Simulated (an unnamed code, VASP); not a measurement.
# TiNi in two plane-wave programs

Wanted: the spread between two codes on one cell, functional and k mesh. The cell comes out of the VASP series on this material, whose earlier steps may have relaxed, scaled or displaced it; both programs get it as it stands.

Program: the unnamed code. Level of theory: plane waves, with VASP 6.6.1 beside it; relaxation of cell and atoms at PBEsol. Results are calculated unless marked as measured.

## (1) The starting structure

Symmetry: P2_1/m, No. 11, monoclinic system. Conventional cell: a = 2.900 Å, b = 3.975 Å, c = 4.685 Å, α = 90.00°, β = 101.10°, γ = 90.00°. Ni has 7 Ti at 2.49 to 2.58 Å and 2 Ni at 2.54 Å nearest. Ti has 7 Ni at 2.49 to 2.58 Å nearest. Farther neighbours are not listed.

Structure file:

```cif
data_structure
_symmetry_space_group_name_H-M 'P2_1/m'
_symmetry_Int_Tables_number 11
_cell_length_a 2.9002
_cell_length_b 3.9748
_cell_length_c 4.6855
_cell_angle_alpha 90.000
_cell_angle_beta 101.103
_cell_angle_gamma 90.000
_cell_volume 53.00
loop_
_atom_site_label
_atom_site_type_symbol
_atom_site_symmetry_multiplicity
_atom_site_Wyckoff_symbol
_atom_site_fract_x
_atom_site_fract_y
_atom_site_fract_z
_atom_site_occupancy
Ni1 Ni 2 e 0.05819 0.75000 0.17140 1
Ti1 Ti 2 e 0.60546 0.25000 0.28357 1
```

## (2) VASP: relaxation of cell and atoms, PBEsol

The relaxed volume is the usual yardstick between codes: its relative difference is about their pressure difference at one cell divided by the bulk modulus.

Lines of VASP's logs that name or quote its potential files are left out.

The input, INCAR:

```
SYSTEM = TiNi
PREC = Accurate
ENCUT = 450
EDIFF = 1E-06
NELM = 100
ISMEAR = 1
SIGMA = 0.15
LREAL = .FALSE.
ALGO = Normal
GGA = PS
NBANDS = 33
ISPIN = 2
MAGMOM = 1 1 1 1
LASPH = .TRUE.
LMAXMIX = 4
LORBIT = 11
LWAVE = .FALSE.
LCHARG = .FALSE.
KPAR = 8
IBRION = 2
NSW = 50
ISIF = 3
EDIFFG = -0.006
```

The input, POSCAR:

```
TiNi
1.0
    2.8990934613      0.0000000000     -0.0801006420
    0.0000000000      3.9747632690      0.0000000000
   -0.7749389975      0.0000000000      4.6209231842
Ni Ti
2 2
Direct
    0.0581895434      0.7500000000      0.1713989747
    0.9418104566      0.2500000000      0.8286010253
    0.6054571560      0.2500000000      0.2835743646
    0.3945428440      0.7500000000      0.7164256354
```

The input, KPOINTS:

```
Automatic mesh
0
Gamma
12 10 8
0 0 0
```

PAW data sets: Ni and Ti_sv (PBE family, release 64).

Launch:

```sh
mpirun -np 8 vasp_std
```

Numbers of over 12 decimals in the logs are rounded to 6 here.

Log:

```text
[banner, memory and clock lines left out]
running    8 mpi-ranks, on    1 nodes
 distrk:  each k-point on    1 cores,    8 groups
 distr:  one band on    1 cores,    1 groups

 POSCAR found type information on POSCAR NiTi
 POSCAR found :  2 types and       4 ions
|                                                                             |
|           W    W    AA    RRRRR   N    N  II  N    N   GGGG   !!!           |
|           W    W   A  A   R    R  NN   N  II  NN   N  G    G  !!!           |
|           W    W  A    A  R    R  N N  N  II  N N  N  G       !!!           |
|           W WW W  AAAAAA  RRRRR   N  N N  II  N  N N  G  GGG   !            |
|           WW  WW  A    A  R   R   N   NN  II  N   NN  G    G                |
|           W    W  A    A  R    R  N    N  II  N    N   GGGG   !!!           |
|                                                                             |
|     For optimal performance we recommend to set                             |
|       NCORE = 2 up to number-of-cores-per-socket                            |
|     NCORE specifies how many cores store one orbital (NPAR=cpu/NCORE).      |
|     This setting can greatly improve the performance of VASP for DFT.       |
|     The default, NCORE=1 might be grossly inefficient on modern             |
|     multi-core architectures or massively parallel machines. Do your        |
|     Unfortunately you need to use the default for GW and RPA                |
|     calculations (for HF NCORE is supported but not extensively tested      |
|     yet).                                                                   |
|                                                                             |

|                                                                             |
|               ----> ADVICE to this user running VASP <----                  |
|                                                                             |
|     You enforced a specific xc type in the INCAR file but a different       |
|     [... a line on the potential file left out ...]
|     I HOPE YOU KNOW WHAT YOU ARE DOING!                                     |
|                                                                             |

 LDA part: xc-table for (Slater+PW92), standard interpolation
 POSCAR, INCAR and KPOINTS ok, starting setup
 FFT: planning ... GRIDC
 FFT: planning ... GRID_SOFT
 FFT: planning ... GRID
 WAVECAR not read
 entering main loop
       N       E                     dE             d eps       ncg     rms          rms(c)
DAV:   1     0.416762061632E+03    0.41676E+03   -0.18955E+04 39840   0.163E+03
DAV:   2     0.129295682047E+02   -0.40383E+03   -0.38914E+03 40039   0.426E+02
DAV:   3    -0.315463397408E+02   -0.44476E+02   -0.43039E+02 61530   0.137E+02
DAV:   4    -0.350975842599E+02   -0.35512E+01   -0.35086E+01 53758   0.325E+01
DAV:   5    -0.352543775539E+02   -0.15679E+00   -0.15676E+00 52188   0.602E+00    0.233E+01
DAV:   6    -0.331355229580E+02    0.21189E+01   -0.37043E+01 45248   0.725E+01    0.152E+01
DAV:   7    -0.332304780780E+02   -0.94955E-01   -0.26061E+01 55266   0.569E+01    0.214E+01
DAV:   8    -0.306356193425E+02    0.25949E+01   -0.90004E+00 53192   0.378E+01    0.314E+00
DAV:   9    -0.305851407675E+02    0.50479E-01   -0.54798E-01 56012   0.789E+00    0.176E+00
DAV:  10    -0.305912428726E+02   -0.61021E-02   -0.81687E-02 48001   0.186E+00    0.139E+00
DAV:  11    -0.305898843373E+02    0.13585E-02   -0.20765E-02 56401   0.163E+00    0.430E-01
DAV:  12    -0.305888951020E+02    0.98924E-03   -0.18827E-03 46936   0.400E-01    0.290E-01
DAV:  13    -0.305881106705E+02    0.78443E-03   -0.14220E-03 51716   0.341E-01    0.111E-01
DAV:  14    -0.305879590992E+02    0.15157E-03   -0.26796E-04 55720   0.147E-01    0.291E-02
DAV:  15    -0.305879563730E+02    0.27263E-05   -0.31689E-05 42970   0.421E-02    0.116E-02
DAV:  16    -0.305879560219E+02    0.35106E-06   -0.14747E-06 30784   0.111E-02
   1 F= -.30587956E+02 E0= -.30589285E+02  d E =-.305880E+02  mag=     0.0001
 curvature:   0.00 expect dE= 0.000E+00 dE for cont linesearch  0.000E+00
 trial: gam= 0.00000 g(F)=  0.238E-05 g(S)=  0.336E-03 ort = 0.000E+00 (trialstep = 0.100E+01)
 search vector abs. value=  0.339E-03
 bond charge predicted
       N       E                     dE             d eps       ncg     rms          rms(c)
DAV:   1    -0.305963637793E+02   -0.84074E-02   -0.13941E-01 54035   0.409E+00    0.871E-01
DAV:   2    -0.306126652982E+02   -0.16302E-01   -0.13730E-01 49663   0.457E+00    0.162E+00
DAV:   3    -0.305882476354E+02    0.24418E-01   -0.76060E-02 54313   0.366E+00    0.281E-01
DAV:   4    -0.305876763953E+02    0.57124E-03   -0.31731E-03 62512   0.453E-01    0.869E-02
DAV:   5    -0.305877040830E+02   -0.27688E-04   -0.25941E-04 64112   0.787E-02    0.581E-02
DAV:   6    -0.305877573883E+02   -0.53305E-04   -0.15099E-04 63078   0.537E-02    0.229E-02
DAV:   7    -0.305877643317E+02   -0.69433E-05   -0.14630E-05 48761   0.257E-02    0.737E-03
DAV:   8    -0.305877650873E+02   -0.75561E-06   -0.20431E-06 36545   0.103E-02
   2 F= -.30587765E+02 E0= -.30589080E+02  d E =0.190935E-03  mag=    -0.0000
 trial-energy change:    0.000191  1 .order    0.000095   -0.000339    0.000530
 step:   0.2624(harm=  0.3900)  dis= 0.00006  next Energy=   -30.587999 (dE=-0.427E-04)
 bond charge predicted
       N       E                     dE             d eps       ncg     rms          rms(c)
DAV:   1    -0.305926403596E+02   -0.48760E-02   -0.76057E-02 54100   0.303E+00    0.638E-01
DAV:   2    -0.306014875437E+02   -0.88472E-02   -0.73418E-02 49540   0.332E+00    0.123E+00
DAV:   3    -0.305883070720E+02    0.13180E-01   -0.42688E-02 54497   0.273E+00    0.219E-01
DAV:   4    -0.305879461668E+02    0.36091E-03   -0.17167E-03 62667   0.346E-01    0.729E-02
DAV:   5    -0.305879458331E+02    0.33372E-06   -0.14588E-04 65271   0.622E-02    0.431E-02
DAV:   6    -0.305879692110E+02   -0.23378E-04   -0.71947E-05 61662   0.345E-02    0.213E-02
DAV:   7    -0.305879715552E+02   -0.23442E-05   -0.89266E-06 54854   0.213E-02    0.574E-03
DAV:   8    -0.305879714833E+02    0.71883E-07   -0.13471E-06 30288   0.898E-03
   3 F= -.30587971E+02 E0= -.30589296E+02  d E =-.154614E-04  mag=     0.0000
 curvature:  -0.19 expect dE=-0.547E-05 dE for cont linesearch -0.445E-06
 trial: gam= 0.17055 g(F)=  0.385E-05 g(S)=  0.255E-04 ort =-0.284E-04 (trialstep = 0.852E+00)
 search vector abs. value=  0.295E-04
 reached required accuracy - stopping structural energy minimisation
```

Parts of OUTCAR (step 2):

```text
ion  position               nearest neighbor table
   1  0.058  0.750  0.171-   3 2.49   3 2.49   4 2.51   3 2.53   3 2.53   2 2.54   2 2.54   4 2.55
                             4 2.58
   2  0.942  0.250  0.829-   4 2.49   4 2.49   3 2.51   4 2.53   4 2.53   1 2.54   1 2.54   3 2.55
                             3 2.58
   3  0.605  0.250  0.284-   1 2.49   1 2.49   2 2.51   1 2.53   1 2.53   2 2.55   2 2.58
   4  0.395  0.750  0.716-   2 2.49   2 2.49   1 2.51   2 2.53   2 2.53   1 2.55   1 2.58

  LATTYP: Found a simple monoclinic cell.
 ALAT       =     2.9001998225
 B/A-ratio  =     1.3705135895
 C/A-ratio  =     1.6155618240
 COS(beta)  =    -0.1925681167

 Subroutine GETGRP returns: Found  4 space group operations
 (whereof  2 operations were pure point group operations)

The static configuration has the point symmetry S_2 .
 The point group associated with its full space group is C_2h.

 Found    300 irreducible k-points:

   k-points           NKPTS =    300   k-points in BZ     NKDIM =    300   number of bands    NBANDS=     33

   dimension x,y,z NGX =    20 NGY =   28 NGZ =   32
   dimension x,y,z NGXF=    40 NGYF=   56 NGZF=   64

   ENCUT  =  450.0 eV  33.07 Ry    5.75 a.u.   5.02  6.88  8.10*2*pi/ulx,y,z

   NELECT =      44.0000    total number of electrons

 k-points in reciprocal lattice and weights: Automatic mesh
   0.00000000  0.00000000  0.00000000       0.001
   0.08333333  0.00000000  0.00000000       0.002
   0.16666667  0.00000000  0.00000000       0.002
   0.25000000  0.00000000  0.00000000       0.002
   0.33333333  0.00000000  0.00000000       0.002
   0.41666667  0.00000000  0.00000000       0.002
   0.50000000  0.00000000  0.00000000       0.001
   0.00000000  0.10000000  0.00000000       0.002
   0.08333333  0.10000000  0.00000000       0.004
[...]
0.41666667  0.50000000  0.50000000       0.002
   0.50000000  0.50000000  0.50000000       0.001

 average (electrostatic) potential at core
       1 -82.0243       2 -82.0243       3 -71.3176       4 -71.3176

 E-fermi :   9.4627

 spin component 1
 k-point     1 :       0.0000    0.0000    0.0000
  band No.  band energies     occupation
    ...
     17       7.3587      1.00000
     18       7.7227      1.00000
     19       7.8256      1.00000
     20       7.8381      1.00000
     21       9.0046      1.00007
     22       9.6911     -0.02663
     23       9.8811     -0.00029
     24       9.9516     -0.00002
     25      11.1063     -0.00000
     26      11.3987     -0.00000
    ...

 k-point     2 :       0.0833    0.0000    0.0000
  band No.  band energies     occupation
    ...
     17       7.3362      1.00000
     18       7.6739      1.00000
     19       7.8061      1.00000
     20       7.8675      1.00000
     21       8.9269      1.00000
     22       9.7026     -0.02307
     23       9.8512     -0.00077
     24      10.0325     -0.00000
     25      10.5494     -0.00000
     26      11.3313     -0.00000
    ...

 k-point     3 :       0.1667    0.0000    0.0000
  band No.  band energies     occupation
    ...
     17       7.2771      1.00000
     18       7.5770      1.00000
     19       7.7445      1.00000
     20       7.9623      1.00000
     21       8.7614      1.00000
     22       9.5024      0.28458
     23       9.7313     -0.01480
     24      10.1085     -0.00000
     25      10.3077     -0.00000
     26      11.2087     -0.00000
    ...

 k-point     4 :       0.2500    0.0000    0.0000
  band No.  band energies     occupation
    ...
     18       7.5459      1.00000
     19       7.6411      1.00000
     20       8.1243      1.00000
     21       8.6222      1.00000
     22       8.8707      1.00000
     23       9.7454     -0.01138
     24      10.0643     -0.00000
     25      10.7608     -0.00000
     26      11.0691     -0.00000
     27      11.1067     -0.00000
    ...

 k-point     5 :       0.3333    0.0000    0.0000
  band No.  band energies     occupation
    ...
     18       7.5175      1.00000
     19       7.6642      1.00000
     20       8.2793      1.00000
     21       8.3694      1.00000
     22       8.6045      1.00000
     23       9.6457     -0.03545
     24      10.0416     -0.00000
     25      10.9291     -0.00000
     26      10.9315     -0.00000
     27      11.2838     -0.00000
    ...

 k-point     6 :       0.4167    0.0000    0.0000
  band No.  band energies     occupation
    ...
     19       7.9483      1.00000
     20       8.0727      1.00000
     21       8.3032      1.00000
     22       8.7761      1.00000
     23       9.3746      0.91428
     24      10.0060     -0.00000
     25      10.7265     -0.00000
     26      10.9082     -0.00000
     27      11.1552     -0.00000
     28      12.1857     -0.00000
    ...

  Total        0.0226459      0.0012360      0.0218437      0.0000000      0.0000000     -0.0236838
  in kB        0.6851710      0.0373968      0.6608973      0.0000000      0.0000000     -0.7165739
  external PRESSURE =       0.4611550 kB  Pullay stress =       0.0000000 kB

  energy-cutoff  :      450.00
  volume of cell :       52.95
      direct lattice vectors                 reciprocal lattice vectors
     2.898353807  0.000000000 -0.080327543     0.346635378  0.000000000  0.058161478
     0.000000000  3.973372245  0.000000000     0.000000000  0.251675388  0.000000000
    -0.775136237  0.000000000  4.619718286     0.006027287  0.000000000  0.217474726

 POSITION                                       TOTAL-FORCE (eV/Angst)
 -----------------------------------------------------------------------------------
      0.03581      2.98003      0.78720         0.001369     -0.000000      0.005418
      2.08740      0.99334      3.75219        -0.001369     -0.000000     -0.005418
      1.53503      0.99334      1.26140         0.001368     -0.000000      0.002599
      0.58818      2.98003      3.27799        -0.001368      0.000000     -0.002599
 -----------------------------------------------------------------------------------
    total drift:                                0.000000      0.000000     -0.000000

  FREE ENERGIE OF THE ION-ELECTRON SYSTEM (eV)
  ---------------------------------------------------
  free  energy   TOTEN  =       -30.5879714833 eV

  energy  without entropy=      -30.5919463660  energy(sigma->0) =      -30.58929644

 reached required accuracy - stopping structural energy minimisation

 total charge
# of ion       s       p       d       tot
------------------------------------------
    1        0.611   0.547   8.321   9.479
    2        0.611   0.547   8.321   9.479
    3        2.242   6.168   1.879  10.289
    4        2.242   6.168   1.879  10.289
--------------------------------------------------
tot          5.707  13.431  20.399  39.537

 magnetization (x)
# of ion       s       p       d       tot
------------------------------------------
    1       -0.000   0.000   0.000   0.000
    2       -0.000   0.000   0.000   0.000
    3        0.000  -0.000   0.000   0.000
    4        0.000  -0.000   0.000   0.000
--------------------------------------------------
tot          0.000   0.000   0.000   0.000

[... 4 further parts left out ...]
```

CONTCAR:

```
TiNi
   1.00000000000000
     2.8983538072690971    0.0000000000000000   -0.0803275427397429
     0.0000000000000000    3.9733722451676372    0.0000000000000000
    -0.7751362366060015    0.0000000000000000    4.6197182860314312
  Ni              Ti
     2     2
Direct
     0.0581993259864939    0.7500000000000000    0.1714117008964499
     0.9418006740135062    0.2500000000000000    0.8285882991035501
     0.6054621137712076    0.2500000000000000    0.2835756971783239
     0.3945378862287924    0.7500000000000000    0.7164243028216761
```

The moments of the start collapse, so the state is non-magnetic; other starts or orders were not tried. The PAW data sets were made with PBE, which is usual practice but a small mismatch for other functionals.

(Continued in part 2 of 2.)

[Lines on the potential files, build, host, timing and source positions are cut from VASP's logs without a mark.]

[Logs are printed without paths, hosts, clocks, repeated set-up lines and the standing remarks that a program may print on its own settings, such as how far it seeks lower states.]

[Hosts, paths, dates, database ids (printed as entryN), source tags and the programs' standing remarks are cut or masked in the printed files.]
